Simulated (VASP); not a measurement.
# Li2H2SO5 (P2_1) in VASP: electric field gradients with r2SCAN

Aim: the electric field gradients of Li2H2SO5 with r2SCAN.

All numbers are computed with VASP 6.6.1; they aren't measurements. Logs are shortened: lines on timing, memory, paths and dates and some standing lists are left out, and cuts for length are marked.

### Step 1. Starting point

The structure is monoclinic, space group P2_1 (No. 4). Conventional cell: a = 5.454 Å, b = 4.857 Å, c = 8.173 Å, α = 90.00°, β = 107.37°, γ = 90.00°. Li (site symmetry 1) has 4 O at 1.91 to 1.98 Å as nearest neighbours. Around Li (site symmetry 1) lie 4 O at 1.92 to 1.95 Å. H (site symmetry 1) is surrounded by 1 O at 0.98 Å. H (site symmetry 1) has 1 O at 0.99 Å as nearest neighbours. S (site symmetry 1) has 4 O at 1.49 to 1.50 Å as nearest neighbours. Around O (site symmetry 1) lie 1 S at 1.49 Å. O (site symmetry 1) has 1 S at 1.50 Å as nearest neighbours. O (site symmetry 1) is surrounded by 1 S at 1.50 Å.

The cell comes from a database or a generator and needn't be the stable form of this composition.

### Step 2. Electric field gradients, r2SCAN

POSCAR

```
Li2H2SO5
1.0
    5.4537000000      0.0000000000      0.0000000000
    0.0000000000      4.8570000000      0.0000000000
   -2.4396874813      0.0000000000      7.8007943540
Li H S O
4 4 2 10
Direct
    0.3043473887      0.5037412691      0.9936122839
    0.6956526113      1.0037412691      0.0063877161
    0.5598411520      0.4939544565      0.3956322417
    0.4401588480      0.9939544565      0.6043677583
    0.9723903083      0.3781720779      0.3169845380
    0.0276096917      0.8781720779      0.6830154620
    0.0092106903      0.6229874139      0.4538906568
    0.9907893097      0.1229874139      0.5461093432
    0.2919458425      0.0065948291      0.2082683967
    0.7080541575      0.5065948291      0.7917316033
    0.0174806860      0.0833061639      0.1731961865
    0.9825193140      0.5833061639      0.8268038135
    0.4412935980      0.1170133687      0.3799823254
    0.5587064020      0.6170133687      0.6200176746
    0.3961228170      0.1278666389      0.0742232495
    0.6038771830      0.6278666389      0.9257767505
    0.3236368616      0.7005074152      0.2093028440
    0.6763631384      0.2005074152      0.7906971560
    0.9157620607      0.4510563668      0.4118663889
    0.0842379393      0.9510563668      0.5881336111
```

INCAR.step1

```
SYSTEM = Li2H2SO5
PREC = Accurate
ENCUT = 520
ISMEAR = -1
SIGMA = 0.02
LREAL = Auto
LASPH = .True.
NELM = 80
NBANDS = 60
GGA = PE
ALGO = Normal
EDIFF = 1E-4
LWAVE = .True.
LCHARG = .False.
```

INCAR.step2

```
SYSTEM = Li2H2SO5
PREC = Accurate
ENCUT = 520
EDIFF = 1E-8
ISMEAR = -1
SIGMA = 0.02
LREAL = Auto
LASPH = .True.
NELM = 80
ALGO = Normal
ISIF = 2
LWAVE = .False.
LCHARG = .False.
METAGGA = R2SCAN
LMIXTAU = .True.
LEFG = .True.
NBANDS = 60
ISTART = 1
```

KPOINTS

```
regular mesh
0
Gamma
  4 4 3
  0 0 0
```

Potentials or basis: VASP PAW PBE potentials, release 64 (Li_sv, H, S, O).

Run with:

```
cat potpaw_PBE.64/Li_sv/POTCAR potpaw_PBE.64/H/POTCAR potpaw_PBE.64/S/POTCAR potpaw_PBE.64/O/POTCAR > POTCAR
cp INCAR.step1 INCAR
mpirun -np 1 vasp_std > vasp.out
cp INCAR.step2 INCAR
mpirun -np 1 vasp_std > vasp.out
```

OUTCAR:

```text
SYSTEM = Li2H2SO5
   PREC = Accurate
   ENCUT = 520
   EDIFF = 1E-8
   ISMEAR = -1
   LREAL = Auto
   LASPH = .True.
   NELM = 80
   ISIF = 2
   METAGGA = R2SCAN
   ISTART = 1

 ion  position               nearest neighbor table
   1  0.304  0.504  0.994-  12 1.91  15 1.95  16 1.97  17 1.98
   2  0.696  0.004  0.006-  11 1.91  16 1.95  15 1.97  18 1.98
   3  0.560  0.494  0.396-  19 1.92  14 1.93  13 1.93  17 1.95
   4  0.440  0.994  0.604-  20 1.92  13 1.93  14 1.93  18 1.95
   5  0.972  0.378  0.317-  19 0.98
   6  0.028  0.878  0.683-  20 0.98
   7  0.009  0.623  0.454-  19 0.99
   8  0.991  0.123  0.546-  20 0.99
   9  0.292  0.007  0.208-  11 1.49  13 1.50  17 1.50  15 1.50
  10  0.708  0.507  0.792-  12 1.49  14 1.50  18 1.50  16 1.50
  11  0.017  0.083  0.173-   9 1.49   2 1.91
  12  0.983  0.583  0.827-  10 1.49   1 1.91
  13  0.441  0.117  0.380-   9 1.50   4 1.93   3 1.93
  14  0.559  0.617  0.620-  10 1.50   3 1.93   4 1.93
  15  0.396  0.128  0.074-   9 1.50   1 1.95   2 1.97
  16  0.604  0.628  0.926-  10 1.50   2 1.95   1 1.97
  17  0.324  0.701  0.209-   9 1.50   3 1.95   1 1.98
  18  0.676  0.201  0.791-  10 1.50   4 1.95   2 1.98
  19  0.916  0.451  0.412-   5 0.98   7 0.99   3 1.92
  20  0.084  0.951  0.588-   6 0.98   8 0.99   4 1.92

  LATTYP: Found a simple monoclinic cell.
 ALAT       =     5.4537000000
 B/A-ratio  =     0.8905880411
 C/A-ratio  =     1.4986889635
 COS(beta)  =    -0.2984911397

  Lattice vectors:

 A1 = (   5.4537000000,   0.0000000000,   0.0000000000)
 A2 = (   0.0000000000,   4.8570000000,   0.0000000000)
 A3 = (  -2.4396874813,   0.0000000000,   7.8007943540)

Analysis of symmetry for initial positions (statically):
=====================================================================
 Subroutine PRICEL returns:
 Original cell was already a primitive cell.

 Routine SETGRP: Setting up the symmetry group for a
 simple monoclinic supercell.

 Subroutine GETGRP returns: Found  2 space group operations
 (whereof  1 operations were pure point group operations)
 out of a pool of  4 trial point group operations.

[... 211 lines left out ...]
      6     -24.3412      2.00000
[... 1228 lines left out ...]
     55      10.2028      0.00000
     56      10.2028      0.00000
 [bands above 56 left out]

------------------------ aborting loop because EDIFF is reached ----------------------------------------

  FORCE on cell =-STRESS in cart. coord.  units (eV):
  Direction    XX          YY          ZZ          XY          YZ          ZX
  --------------------------------------------------------------------------------------
  -------------------------------------------------------------------------------------
  Total       -4.2969494     -4.8980006     -4.3727444      0.0000000      0.0000000      0.3349929
  in kB      -33.3175181    -37.9779253    -33.9052144      0.0000000      0.0000000      2.5974551
  external PRESSURE =     -35.0668859 kB  Pullay stress =       0.0000000 kB

 VOLUME and BASIS-vectors are now :
 -----------------------------------------------------------------------------
  energy-cutoff  :      520.00
  volume of cell :      206.63
      direct lattice vectors                 reciprocal lattice vectors
     5.453700000  0.000000000  0.000000000     0.183361754  0.000000000  0.057346131
     0.000000000  4.857000000  0.000000000     0.000000000  0.205888408  0.000000000
    -2.439687481  0.000000000  7.800794354     0.000000000  0.000000000  0.128192073

 POSITION                                       TOTAL-FORCE (eV/Angst)
 -----------------------------------------------------------------------------------
     -0.76428      2.44667      7.75097         0.058274      0.014544      0.043324
      3.77830      0.01817      0.04983        -0.058274      0.014544     -0.043324
      2.08799      2.39914      3.08625        -0.025305      0.025487      0.001410
      0.92603      4.82764      4.71455         0.025305      0.025487     -0.001410
      4.52978      1.83678      2.47273        -0.173819      0.072111      0.215649
     -1.51577      4.26528      5.32806         0.173819      0.072111     -0.215649
[... 12 lines left out ...]
      3.98947      2.19078      3.21289         0.302825      0.188548     -0.123922
     -0.97545      4.61928      4.58791        -0.302825      0.188548      0.123922
 -----------------------------------------------------------------------------------
    total drift:                               -0.000001      0.087199     -0.000000

  FREE ENERGIE OF THE ION-ELECTRON SYSTEM (eV)
  ---------------------------------------------------
  free  energy   TOTEN  =      -134.4127280605 eV

  energy  without entropy=     -134.4127280605  energy(sigma->0) =     -134.41272806

 Electric field gradients (V/A^2)
---------------------------------------------------------------------
 ion       V_xx      V_yy      V_zz      V_xy      V_xz      V_yz
---------------------------------------------------------------------
   1      -0.279     0.185     0.094     0.115    -0.133     0.010
   2      -0.279     0.185     0.094    -0.115    -0.133    -0.010
   3      -0.360     0.198     0.162     0.129     0.019     0.163
   4      -0.360     0.198     0.162    -0.129     0.019    -0.163
   5      -1.241   -10.716    11.957    -8.978   -22.565    15.084
   6      -1.241   -10.716    11.957     8.978   -22.565   -15.084
[... 12 lines left out ...]
  19     -35.417    33.353     2.063    34.238   -57.894   103.827
  20     -35.417    33.353     2.063   -34.238   -57.894  -103.827
---------------------------------------------------------------------

 Electric field gradients after diagonalization (V/A^2)
 (convention: |V_zz| > |V_xx| > |V_yy|)
----------------------------------------------------------------------
 ion       V_xx      V_yy      V_zz     asymmetry (V_yy - V_xx)/ V_zz
----------------------------------------------------------------------
   1       0.217     0.129    -0.346       0.254
   2       0.217     0.129    -0.346       0.254
   3       0.361     0.029    -0.389       0.853
   4       0.361     0.029    -0.389       0.853
   5     -19.529   -15.945    35.474       0.101
   6     -19.529   -15.945    35.474       0.101
[... 12 lines left out ...]
  19     123.716     8.926  -132.642       0.865
  20     123.716     8.926  -132.642       0.865
----------------------------------------------------------------------

           NMR quadrupolar parameters

 Cq : quadrupolar parameter    Cq=e*Q*V_zz/h
 eta: asymmetry parameters     (V_yy - V_xx)/ V_zz
 Q  : nuclear electric quadrupole moment in mb (millibarn)
----------------------------------------------------------------------
 ion       Cq(MHz)       eta       Q (mb)
----------------------------------------------------------------------
   1      -0.001       0.254       1.000
   2      -0.001       0.254       1.000
   3      -0.001       0.853       1.000
   4      -0.001       0.853       1.000
   5       0.086       0.101       1.000
   6       0.086       0.101       1.000
[... 12 lines left out ...]
  19      -0.321       0.865       1.000
  20      -0.321       0.865       1.000
----------------------------------------------------------------------
```

OUTCAR.step1:

```text
SYSTEM = Li2H2SO5
   PREC = Accurate
   ENCUT = 520
   ISMEAR = -1
   LREAL = Auto
   LASPH = .True.
   NELM = 80
[... 1519 lines left out ...]
     -1.51577      4.26528      5.32806        -0.024371     -0.057237      0.072345
[... 12 lines left out ...]
      3.98947      2.19078      3.21289        -0.032354     -0.005574      0.024545
     -0.97545      4.61928      4.58791         0.032354     -0.005574     -0.024545
 -----------------------------------------------------------------------------------
    total drift:                               -0.000001     -0.008883     -0.000000

  FREE ENERGIE OF THE ION-ELECTRON SYSTEM (eV)
  ---------------------------------------------------
  free  energy   TOTEN  =      -112.0744524071 eV

  energy  without entropy=     -112.0744524071  energy(sigma->0) =     -112.07445241
```

It took 15 min on 1 thread of AMD EPYC 9R45 (Zen 5), shared host; peak memory 0.4 GiB.

What came out:

| Property | Result |
| --- | --- |
| Free energy | -134.4127 eV |
| Largest force | 0.879 eV/Å |
| Band gap on the k mesh | 6.43 eV, direct |

Forces on the atoms (eV/Å):
```
Li   0.058  0.015  0.043
Li  -0.058  0.015 -0.043
Li  -0.025  0.025  0.001
Li   0.025  0.025 -0.001
H   -0.174  0.072  0.216
H    0.174  0.072 -0.216
H   -0.136 -0.266 -0.078
H    0.136 -0.266  0.078
S   -0.019  0.017  0.011
S    0.019  0.017 -0.011
O    0.836 -0.238  0.134
O   -0.836 -0.238 -0.134
O   -0.238 -0.282 -0.722
O    0.238 -0.282  0.722
O   -0.496 -0.329  0.595
O    0.496 -0.329 -0.595
O   -0.094  0.798 -0.003
O    0.094  0.798  0.003
O    0.303  0.189 -0.124
O   -0.303  0.189  0.124
```

Electric field gradients, principal values (V/Å²):
```tsv
atom	Vxx	Vyy	Vzz
1 Li	0.129	0.217	-0.346
2 Li	0.129	0.217	-0.346
3 Li	0.029	0.361	-0.389
4 Li	0.029	0.361	-0.389
5 H	-15.945	-19.529	35.474
6 H	-15.945	-19.529	35.474
7 H	-15.142	-19.186	34.328
8 H	-15.142	-19.186	34.328
9 S	3.070	4.046	-7.117
10 S	3.070	4.046	-7.117
11 O	-63.387	-77.206	140.593
12 O	-63.387	-77.206	140.593
13 O	-65.212	-77.847	143.060
14 O	-65.212	-77.847	143.060
15 O	-67.675	-75.059	142.734
16 O	-67.675	-75.059	142.734
17 O	-67.436	-75.459	142.895
18 O	-67.436	-75.459	142.895
19 O	8.926	123.716	-132.642
20 O	8.926	123.716	-132.642
```

Caveat: the cutoff is under 1.25 times the usual one of these potentials, so pressure, stress and relaxed cells hold a basis-set (Pulay) error; the PAW data sets were made with another functional, which shifts forces and pressure a little; an odd mesh through Γ misses points on the zone boundary, where band edges often lie. r2SCAN opens gaps a little over a GGA but as a rule still falls short of measured ones.
